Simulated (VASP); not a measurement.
# Titanium: electronic free energy of the static lattice less the lowest against volume, fitted and tested on a withheld row

System: Titanium, 1 Ti in the cell, space group Im-3m. From the study “Titanium under strain”.

Method: PBEsol; plane waves and PAW (Ti_sv) (VASP 6.6.1). Settings shared by all rows: PAW datasets (Ti_sv), PAW release PBE 64, 8×8×8 k-mesh, ENCUT 400 eV, ISMEAR -1, SIGMA 0.05 eV. The k-sampling is coarse for a metal, so the Fermi level, pressures and the shape of the cell carry errors.

Each row is one run; the cell is scaled evenly and the fractional positions agree within 0.0002.

The table, with one value held back:

```
volume (Å³/atom)  electronic free energy of the static lattice less the lowest (meV/atom)
          16.262                                                                      0.0
          16.969                                                                        ?
          17.676                                                                     23.4
          18.383                                                                     61.1
           19.09                                                                    112.3
```

Choose a law, fit it, and give the withheld electronic free energy of the static lattice less the lowest (volume = 16.969 Å³/atom).

**Law.** Energy against volume follows the Birch–Murnaghan form, which is a polynomial in the Eulerian strain: second order (which fixes B′ at 4), a parabola in t = (V/17.676)^(−2/3) − 1. In symbols, E = c0 + c1 t + c2 t², with electronic free energy of the static lattice less the lowest in meV/atom.

**Fit.** Least squares on 4 rows gives c0 = 23.315, c1 = -1138.73 and c2 = 12789.6.

```
volume (Å³/atom)          t  computed     fit  computed − fit
          16.262   0.057158       0.0    0.01           -0.01
          17.676          0      23.4   23.32            0.08
          18.383  -0.025807      61.1   61.22           -0.12
           19.09  -0.050011     112.3  112.25            0.05
```

The slope vanishes at t = 0.04452, so the minimum lies at V = 17.676 × (1 + t)^(−3/2) = 16.56 Å³/atom. There B = V d²E/dV² = (4/9)(1 + t)² (d²E/dt²) / V = 120 GPa.

**Prediction.** At volume = 16.969 Å³/atom, t = 0.027587, so the law predicts 1.63 meV/atom. The computed value is 1.7 meV/atom, within one unit of its last digit of the prediction. The row lies between fitted rows, so this is an interpolation.

Wall times of the underlying runs (VASP, SCF and bands, PBEsol, Ti, 1 atom, k-mesh 8×8×8, cutoff 400 eV): 3 runs, 4.8 to 5.6 s each, on 2 MPI ranks of AMD EPYC 9R45 (Zen 5), shared host.

[Lines on the potential files, build, host, timing and source positions are cut from VASP's logs without a mark.]

[Logs are printed without paths, hosts, clocks, repeated set-up lines and the standing remarks that a program may print on its own settings, such as how far it seeks lower states.]

[Hosts, paths, dates, database ids (printed as entryN), source tags and the programs' standing remarks are cut or masked in the printed files.]

[A measured line is paired with the nearest computed mode of its activity, which favours agreement.]

[In band tables of VASP the shares of atoms and orbitals are scaled to a sum of 1 inside the atoms' spheres.]
